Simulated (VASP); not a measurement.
# LiPb (Pm-3m) in VASP: further runs

LiPb is run at these levels: PBEsol; tasks: relaxation of cell and atoms.

Everything below comes from runs of VASP 6.6.1. Logs are shortened: lines on timing, memory, paths and dates and some standing lists are left out, and cuts for length are marked.

## (1) The cell of the first run

Symmetry: Pm-3m, No. 221, cubic system. Conventional cell: a = 3.513 Å, b = 3.513 Å, c = 3.513 Å, α = 90.00°, β = 90.00°, γ = 90.00°. Within 4.0 Å of Li (site symmetry m-3m) lie 8 Pb at 3.04 Å and 6 Li at 3.51 Å. Pb (site symmetry m-3m) has 8 Li at 3.04 Å and 6 Pb at 3.51 Å within 4.0 Å.

## (2) Relaxation of cell and atoms, PBEsol, target pressure 7 GPa, at which the enthalpy is minimised

Contents of INCAR:

```
PREC     = Accurate       # precision mode
ENCUT    = 600            # plane-wave cutoff, eV
EDIFF    = 1E-6           # SCF threshold, eV
ISMEAR   = -1             # smearing method
SIGMA    = 0.1            # smearing width, eV
LREAL    = F              # projectors in reciprocal space
LASPH    = T              # aspherical terms in the spheres
NELM     = 100            # most SCF steps
ALGO     = Normal         # electronic algorithm
ISIF     = 3              # what is computed and relaxed
LWAVE    = F              # write WAVECAR
LCHARG   = F              # write CHGCAR
GGA      = PS             # functional
IBRION   = 2              # ionic algorithm
NSW      = 100            # ionic steps
EDIFFG   = -0.002         # ionic threshold
PSTRESS  = 70.0
```

Contents of KPOINTS:

```
Automatic mesh
0
Gamma
  14 14 14
```

Contents of POSCAR:

```
LiPb
1.0
    3.5125661607      0.0000000000      0.0000000000
    0.0000000000      3.5125661607      0.0000000000
    0.0000000000      0.0000000000      3.5125661607
Li Pb
1 1
Direct
    0.5000000000      0.5000000000      0.5000000000
    0.0000000000      0.0000000000      0.0000000000
```

Potentials or basis: VASP PAW PBE potentials, release 64 (Li_sv, Pb_d).

Run with:

```bash
> cat potpaw_PBE.64/Li_sv/POTCAR potpaw_PBE.64/Pb_d/POTCAR > POTCAR
> mpirun -np 1 vasp_std > vasp.out
```

OUTCAR:

```text
PREC = Accurate
   ENCUT = 600
   EDIFF = 1E-6
   ISMEAR = -1
   LREAL = F
   LASPH = T
   NELM = 100
   ISIF = 3
   GGA = PS
   IBRION = 2
   NSW = 100
   EDIFFG = -0.002
   PSTRESS = 70.0

 ion  position               nearest neighbor table
   1  0.500  0.500  0.500-   2 3.04   2 3.04   2 3.04   2 3.04   2 3.04   2 3.04   2 3.04   2 3.04

   2  0.000  0.000  0.000-   1 3.04   1 3.04   1 3.04   1 3.04   1 3.04   1 3.04   1 3.04   1 3.04

  LATTYP: Found a simple cubic cell.
 ALAT       =     3.5125661607

  Lattice vectors:

 A1 = (   3.5125661607,   0.0000000000,   0.0000000000)
 A2 = (   0.0000000000,   3.5125661607,   0.0000000000)
 A3 = (   0.0000000000,   0.0000000000,   3.5125661607)

Analysis of symmetry for initial positions (statically):
=====================================================================
 Subroutine PRICEL returns:
 Original cell was already a primitive cell.

 Routine SETGRP: Setting up the symmetry group for a
 simple cubic supercell.

 Subroutine GETGRP returns: Found 48 space group operations
 (whereof 48 operations were pure point group operations)
 out of a pool of 48 trial point group operations.

The static configuration has the point symmetry O_h .

Analysis of symmetry for dynamics (positions and initial velocities):
=====================================================================
 Subroutine PRICEL returns:
 Original cell was already a primitive cell.

 Routine SETGRP: Setting up the symmetry group for a
 simple cubic supercell.

 Subroutine GETGRP returns: Found 48 space group operations
 (whereof 48 operations were pure point group operations)
 out of a pool of 48 trial point group operations.

The dynamic configuration has the point symmetry O_h .

 Subroutine INISYM returns: Found 48 space group operations
 (whereof 48 operations are pure point group operations),
 and found     1 'primitive' translations

----------------------------------------------------------------------------------------

                                     Primitive cell

  volume of cell :      43.3385

  direct lattice vectors                    reciprocal lattice vectors
     3.512566161  0.000000000  0.000000000     0.284692146  0.000000000  0.000000000
     0.000000000  3.512566161  0.000000000     0.000000000  0.284692146  0.000000000
     0.000000000  0.000000000  3.512566161     0.000000000  0.000000000  0.284692146

  length of vectors
     3.512566161  3.512566161  3.512566161     0.284692146  0.284692146  0.284692146

  position of ions in fractional coordinates (direct lattice)
     0.500000000  0.500000000  0.500000000
     0.000000000  0.000000000  0.000000000

[... 66 lines left out ...]
 SYSTEM =  unknown system
   PREC   = accura    normal or accurate (medium, high low for compatibility)
   ISTART =      0    job   : 0-new  1-cont  2-samecut
   ICHARG =      2    charge: 1-file 2-atom 10-const
   ISPIN  =      1    spin polarized calculation?
   LNONCOLLINEAR =      F non collinear calculations
   LSORBIT =      F    spin-orbit coupling
   LASPH  =      T    aspherical Exc in radial PAW
   ENCUT  =  600.0 eV  44.10 Ry    6.64 a.u.   7.02  7.02  7.02*2*pi/ulx,y,z
   NELM   =    100;   NELMIN=  2; NELMDL= -5     # of ELM steps
   EDIFF  = 0.1E-05   stopping-criterion for ELM
   LREAL  =      F    real-space projection
   EDIFFG = -.2E-02   stopping-criterion for IOM
   NSW    =    100    number of steps for IOM
   IBRION =      2    ionic relax: 0-MD 1-quasi-New 2-CG
   NFREE  =      1    steps in history (QN), initial steepest desc. (CG)
   ISIF   =      3    stress and relaxation
   ISYM   =      2    0-nonsym 1-usesym 2-fastsym
   POTIM  = 0.5000    time-step for ionic-motion
   TEBEG  =    0.0;   TEEND  =   0.0 temperature during run
   PSTRESS=   70.0 pullay stress
   NELECT =      17.0000    total number of electrons
   NUPDOWN=      -1.0000    fix difference up-down
   EMIN   =  10.00;   EMAX   =-10.00  energy-range for DOS
   EFERMI =   0.00;   METHOD = LEGACY
   ISMEAR =    -1;   SIGMA  =   0.10  broadening in eV -4-tet -1-fermi 0-gaus
   EFERMI_NEDOS =   21; number of points for ismear=-14 and -15
   IALGO  =     38    algorithm
   IMIX   =      4    mixing-type and parameters
     AMIX     =   0.40;   BMIX     =  1.00
     AMIX_MAG =   1.60;   BMIX_MAG =  1.00
  volume/ion in A,a.u.               =      21.67       146.23
  Fermi-wavevector in a.u.,A,eV,Ry     =   1.198395  2.264638 19.540012  1.436150
  Thomas-Fermi vector in A             =   2.334285
   LORBIT       =      0    0 simple, 1 ext, 2 COOP (PROOUT), +10 PAW based schemes
   GGA     = PS    functional components
   LHFCALC =     F    Hartree Fock is set to
   AEXX    =    0.0000 exact exchange contribution
   IVDW    =     0    specifies the selected vdW correction
   LEPSILON=     F    determine dielectric tensor
   LRPA    =     F    only Hartree local field effects (RPA)
 conjugate gradient relaxation of ions
 non-spin polarized calculation
  energy-cutoff  :      600.00
  volume of cell :       43.34
 maximum number of plane-waves:      1472
   NGX = 15   NGY = 15   NGZ = 15

--------------------------------------- Ionic step        1  -------------------------------------------

 number of electron      17.0000015 magnetization

 Free energy of the ion-electron system (eV)
  ---------------------------------------------------
  ext. energy  EPLUGINS =         0.00000000
  ---------------------------------------------------
  free energy    TOTEN  =        -6.56993473 eV

  energy without entropy =       -6.54946007  energy(sigma->0) =       -6.55969740

 E-fermi :   5.6015     XC(G=0):  -9.6618

 val. band max:        5.5723829384   @ k =   0.2857   0.2143   0.0000
 cond. band min:       5.6285326555   @ k =   0.2857   0.2143   0.0714
 fundamental gap:      0.0561497171
 Fermi energy:         5.6015276274

 k-point     1 :       0.0000    0.0000    0.0000
  band No.  band energies     occupation
      1     -40.3646      2.00000
      2     -11.2274      2.00000
      3     -11.2274      2.00000
      4     -10.9629      2.00000
      5     -10.9629      2.00000
      6     -10.9629      2.00000
      7      -5.0117      2.00000
      8       7.9112      0.00000
      9       7.9112      0.00000
     10       7.9112      0.00000
     11      11.2637      0.00000
     12      12.1215      0.00000
[... 420 lines left out ...]
--------------------------------------- Ionic step        3  -------------------------------------------

 number of electron      16.9999995 magnetization

 Free energy of the ion-electron system (eV)
  ---------------------------------------------------
  ext. energy  EPLUGINS =         0.00000000
  ---------------------------------------------------
  free energy    TOTEN  =        -6.46023911 eV

  energy without entropy =       -6.44179689  energy(sigma->0) =       -6.45101800

 E-fermi :   7.0928     XC(G=0): -10.2946

 val. band max:        7.0721530014   @ k =   0.2857   0.2143   0.0000
 cond. band min:       7.1182695279   @ k =   0.2143   0.2143   0.1429
 fundamental gap:      0.0461165264
 Fermi energy:         7.0927959818

 k-point     1 :       0.0000    0.0000    0.0000
  band No.  band energies     occupation
      1     -38.9223      2.00000
      2     -10.0301      2.00000
      3     -10.0301      2.00000
      4      -9.6162      2.00000
      5      -9.6162      2.00000
      6      -9.6162      2.00000
      7      -4.4114      2.00000
      8       9.4834      0.00000
      9       9.4834      0.00000
     10       9.4834      0.00000
     11      13.9842      0.00000
     12      14.1129      0.00000
[... 378 lines left out ...]
  energy  without entropy=       -6.4417968935  energy(sigma->0) =       -6.45101800

  enthalpy is  TOTEN    =        -4.8196754335 eV   P V=        1.6405636754

 reached required accuracy - stopping structural energy minimisation
```

OSZICAR:

```text
N       E                     dE             d eps       ncg     rms          rms(c)
DAV:   1     0.136638065110E+03    0.13664E+03   -0.88809E+03  2884   0.170E+03
DAV:   2     0.283321270374E+01   -0.13380E+03   -0.13093E+03  2916   0.387E+02
DAV:   3    -0.628814569268E+01   -0.91214E+01   -0.90322E+01  5440   0.987E+01
DAV:   4    -0.661445640744E+01   -0.32631E+00   -0.32254E+00  3836   0.135E+01
[... 20 lines left out ...]
DAV:   1    -0.646080418248E+01    0.23344E-02   -0.16463E-02  3452   0.272E+00    0.125E-01
DAV:   2    -0.646030701626E+01    0.49717E-03   -0.10542E-03  3648   0.699E-01    0.471E-02
DAV:   3    -0.646023807865E+01    0.68938E-04   -0.28350E-04  3708   0.335E-01    0.854E-03
DAV:   4    -0.646023876351E+01   -0.68487E-06   -0.10176E-05  3512   0.376E-02    0.239E-03
DAV:   5    -0.646023910883E+01   -0.34531E-06   -0.11259E-06  1952   0.193E-02
   3 F= -.48196754E+01 E0= -.48104543E+01  d E =-.143222E+00
```

CONTCAR:

```text
LiPb
   1.00000000000000
     3.3486406472075130    0.0000000000000000    0.0000000000000000
     0.0000000000000000    3.3486406472075130    0.0000000000000000
    -0.0000000000000000    0.0000000000000000    3.3486406472075130
  Li              Pb
     1     1
Direct
     0.5000000000000000    0.5000000000000000    0.5000000000000000
     0.0000000000000000    0.0000000000000000    0.0000000000000000

  0.00000000E+00  0.00000000E+00  0.00000000E+00
  0.00000000E+00  0.00000000E+00  0.00000000E+00
```

Wall time 45 s (1 thread of Intel Xeon 6975P-C (Granite Rapids), shared host); peak memory 0.22 GiB.

What came out:

| Property | Result |
| --- | --- |
| Free energy | -6.4602 eV |
| Relaxed volume | 18.77 Å³/atom |
| Relaxed cell | a = 3.349 Å, b = 3.349 Å, c = 3.349 Å, α = 90.00°, β = 90.00°, γ = 90.00° |
| Space group after relaxing (to 0.1 Å) | Pm-3m (No. 221) |
| Energy change on relaxing (the run minimises the enthalpy) | +54.8 meV/atom |
| Ionic steps | 3 |
| Pressure after relaxing | 7.0 GPa |
| Band gap on the k mesh | zero (an odd number of electrons rules out a gap without spin polarisation) |

The path:
```
step  energy change (eV)  largest force (eV/Å)  pressure (GPa)  volume (Å³)
   1              0.0000                0.0000           -0.07        43.34
   2              0.1068                0.0000            6.88        37.62
   3              0.1097                0.0000            7.00        37.55
```

Final structure:
```
CELL_PARAMETERS angstrom
3.34864 0.00000 0.00000
0.00000 3.34864 0.00000
0.00000 0.00000 3.34864
ATOMIC_POSITIONS crystal
Li 0.50000 0.50000 0.50000
Pb 0.00000 0.00000 0.00000
```

Levels at points of the mesh, in eV from the Fermi level:
```tsv
k point	band 6	band 7	band 8	band 9	band 10	band 11	band 12
(0.00, 0.00, 0.00)	-16.71	-11.50	2.39	2.39	2.39	6.89	7.02
(0.50, 0.00, 0.00)	-16.70	-9.57	-4.71	5.29	5.29	6.99	7.83
(0.50, 0.50, 0.00)	-16.52	-7.33	-3.43	-3.43	2.47	7.75	8.81
(0.50, 0.50, 0.50)	-16.51	-5.21	-0.85	-0.85	-0.85	2.47	2.47
```

Caveat: the cutoff is under 1.25 times the usual one of these potentials, so pressure, stress and relaxed cells hold a basis-set (Pulay) error; the cell is relaxed towards a set pressure, so the run minimises the enthalpy, not the energy; the PAW data sets were made with another functional, which shifts forces and pressure a little; spin-orbit coupling is left out, which moves the levels of the heavy elements.

## (3) Relaxation of cell and atoms, PBEsol, target pressure 10 GPa, at which the enthalpy is minimised

Contents of INCAR:

```
ALGO = Normal
EDIFF = 1E-7
EDIFFG = -0.002
ENCUT = 600
GGA = PS
IBRION = 2
ISIF = 3
ISMEAR = -1
LASPH = True
LCHARG = False
LREAL = False
LWAVE = False
NELM = 60
NSW = 100
PREC = Accurate
PSTRESS = 100.0
SIGMA = 0.1
```

Contents of KPOINTS:

```
k-points
0
Gamma
  14 14 14
```

POSCAR is that of step 2.

Potentials or basis: VASP PAW PBE potentials, release 64 (Li_sv, Pb_d).

Run with:

```bash
> cat potpaw_PBE.64/Li_sv/POTCAR potpaw_PBE.64/Pb_d/POTCAR > POTCAR
> mpirun -np 1 vasp_std > vasp.out
```

Run time: 2.8 min. Hardware: 1 thread of Intel Xeon 6975P-C (Granite Rapids), shared host; peak memory 0.23 GiB.

Results (log left out):

```
Free energy                                                : -6.3783 eV
Relaxed volume                                             : 18.00 Å³/atom
Relaxed cell                                               : a = 3.302 Å, b = 3.302 Å, c = 3.302 Å, α = 90.00°, β = 90.00°, γ = 90.00°
Space group after relaxing (to 0.1 Å)                      : Pm-3m (No. 221)
Energy change on relaxing (the run minimises the enthalpy) : +95.8 meV/atom
Ionic steps                                                : 17
Pressure after relaxing                                    : 10.0 GPa
Band gap on the k mesh                                     : zero (an odd number of electrons rules out a gap without spin polarisation)
```

Step by step:
```tsv
step	energy change (eV)	largest force (eV/Å)	pressure (GPa)	volume (Å³)
1	0.0000	0.0000	-0.07	43.34
2	0.2352	0.0000	11.45	35.35
3	0.1928	0.0000	10.05	35.98
4	0.1842	0.0000	9.75	36.12
5	0.1844	0.0000	9.75	36.11
6	0.1850	0.0000	9.77	36.10
7	0.1850	0.0000	9.77	36.10
8	0.1850	0.0000	9.77	36.10
9	0.1850	0.0000	9.77	36.10
10	0.1851	0.0000	9.78	36.10
11	0.1853	0.0000	9.78	36.10
12	0.1856	0.0000	9.80	36.09
13	0.1862	0.0000	9.81	36.08
14	0.1875	0.0000	9.86	36.06
15	0.1901	0.0000	9.95	36.02
16	0.1953	0.0000	10.13	35.94
17	0.1916	0.0000	10.00	36.00
```

Final structure:
```
CELL_PARAMETERS angstrom
3.30183 0.00000 0.00000
0.00000 3.30183 0.00000
0.00000 0.00000 3.30183
ATOMIC_POSITIONS crystal
Li 0.50000 0.50000 0.50000
Pb 0.00000 0.00000 0.00000
```

Levels at points of the mesh, in eV from the Fermi level:
```tsv
k point	band 7	band 8	band 9	band 10	band 11	band 12
(0.00, 0.00, 0.00)	-11.80	2.40	2.40	2.40	7.00	7.00
(0.50, 0.00, 0.00)	-9.75	-4.93	5.47	5.47	7.27	7.96
(0.50, 0.50, 0.00)	-7.35	-3.63	-3.63	2.51	8.12	8.89
(0.50, 0.50, 0.50)	-5.06	-0.93	-0.93	-0.93	2.45	2.45
```

Caveat: the cutoff is under 1.25 times the usual one of these potentials, so pressure, stress and relaxed cells hold a basis-set (Pulay) error; the cell is relaxed towards a set pressure, so the run minimises the enthalpy, not the energy; the volume moved by over 15 % at a fixed basis, so the end points are rough; the PAW data sets were made with another functional, which shifts forces and pressure a little; spin-orbit coupling is left out, which moves the levels of the heavy elements.

(Continued in part 2 of 2.)

The gap in the log of VASP goes by the Fermi energy; the results here count the filled bands.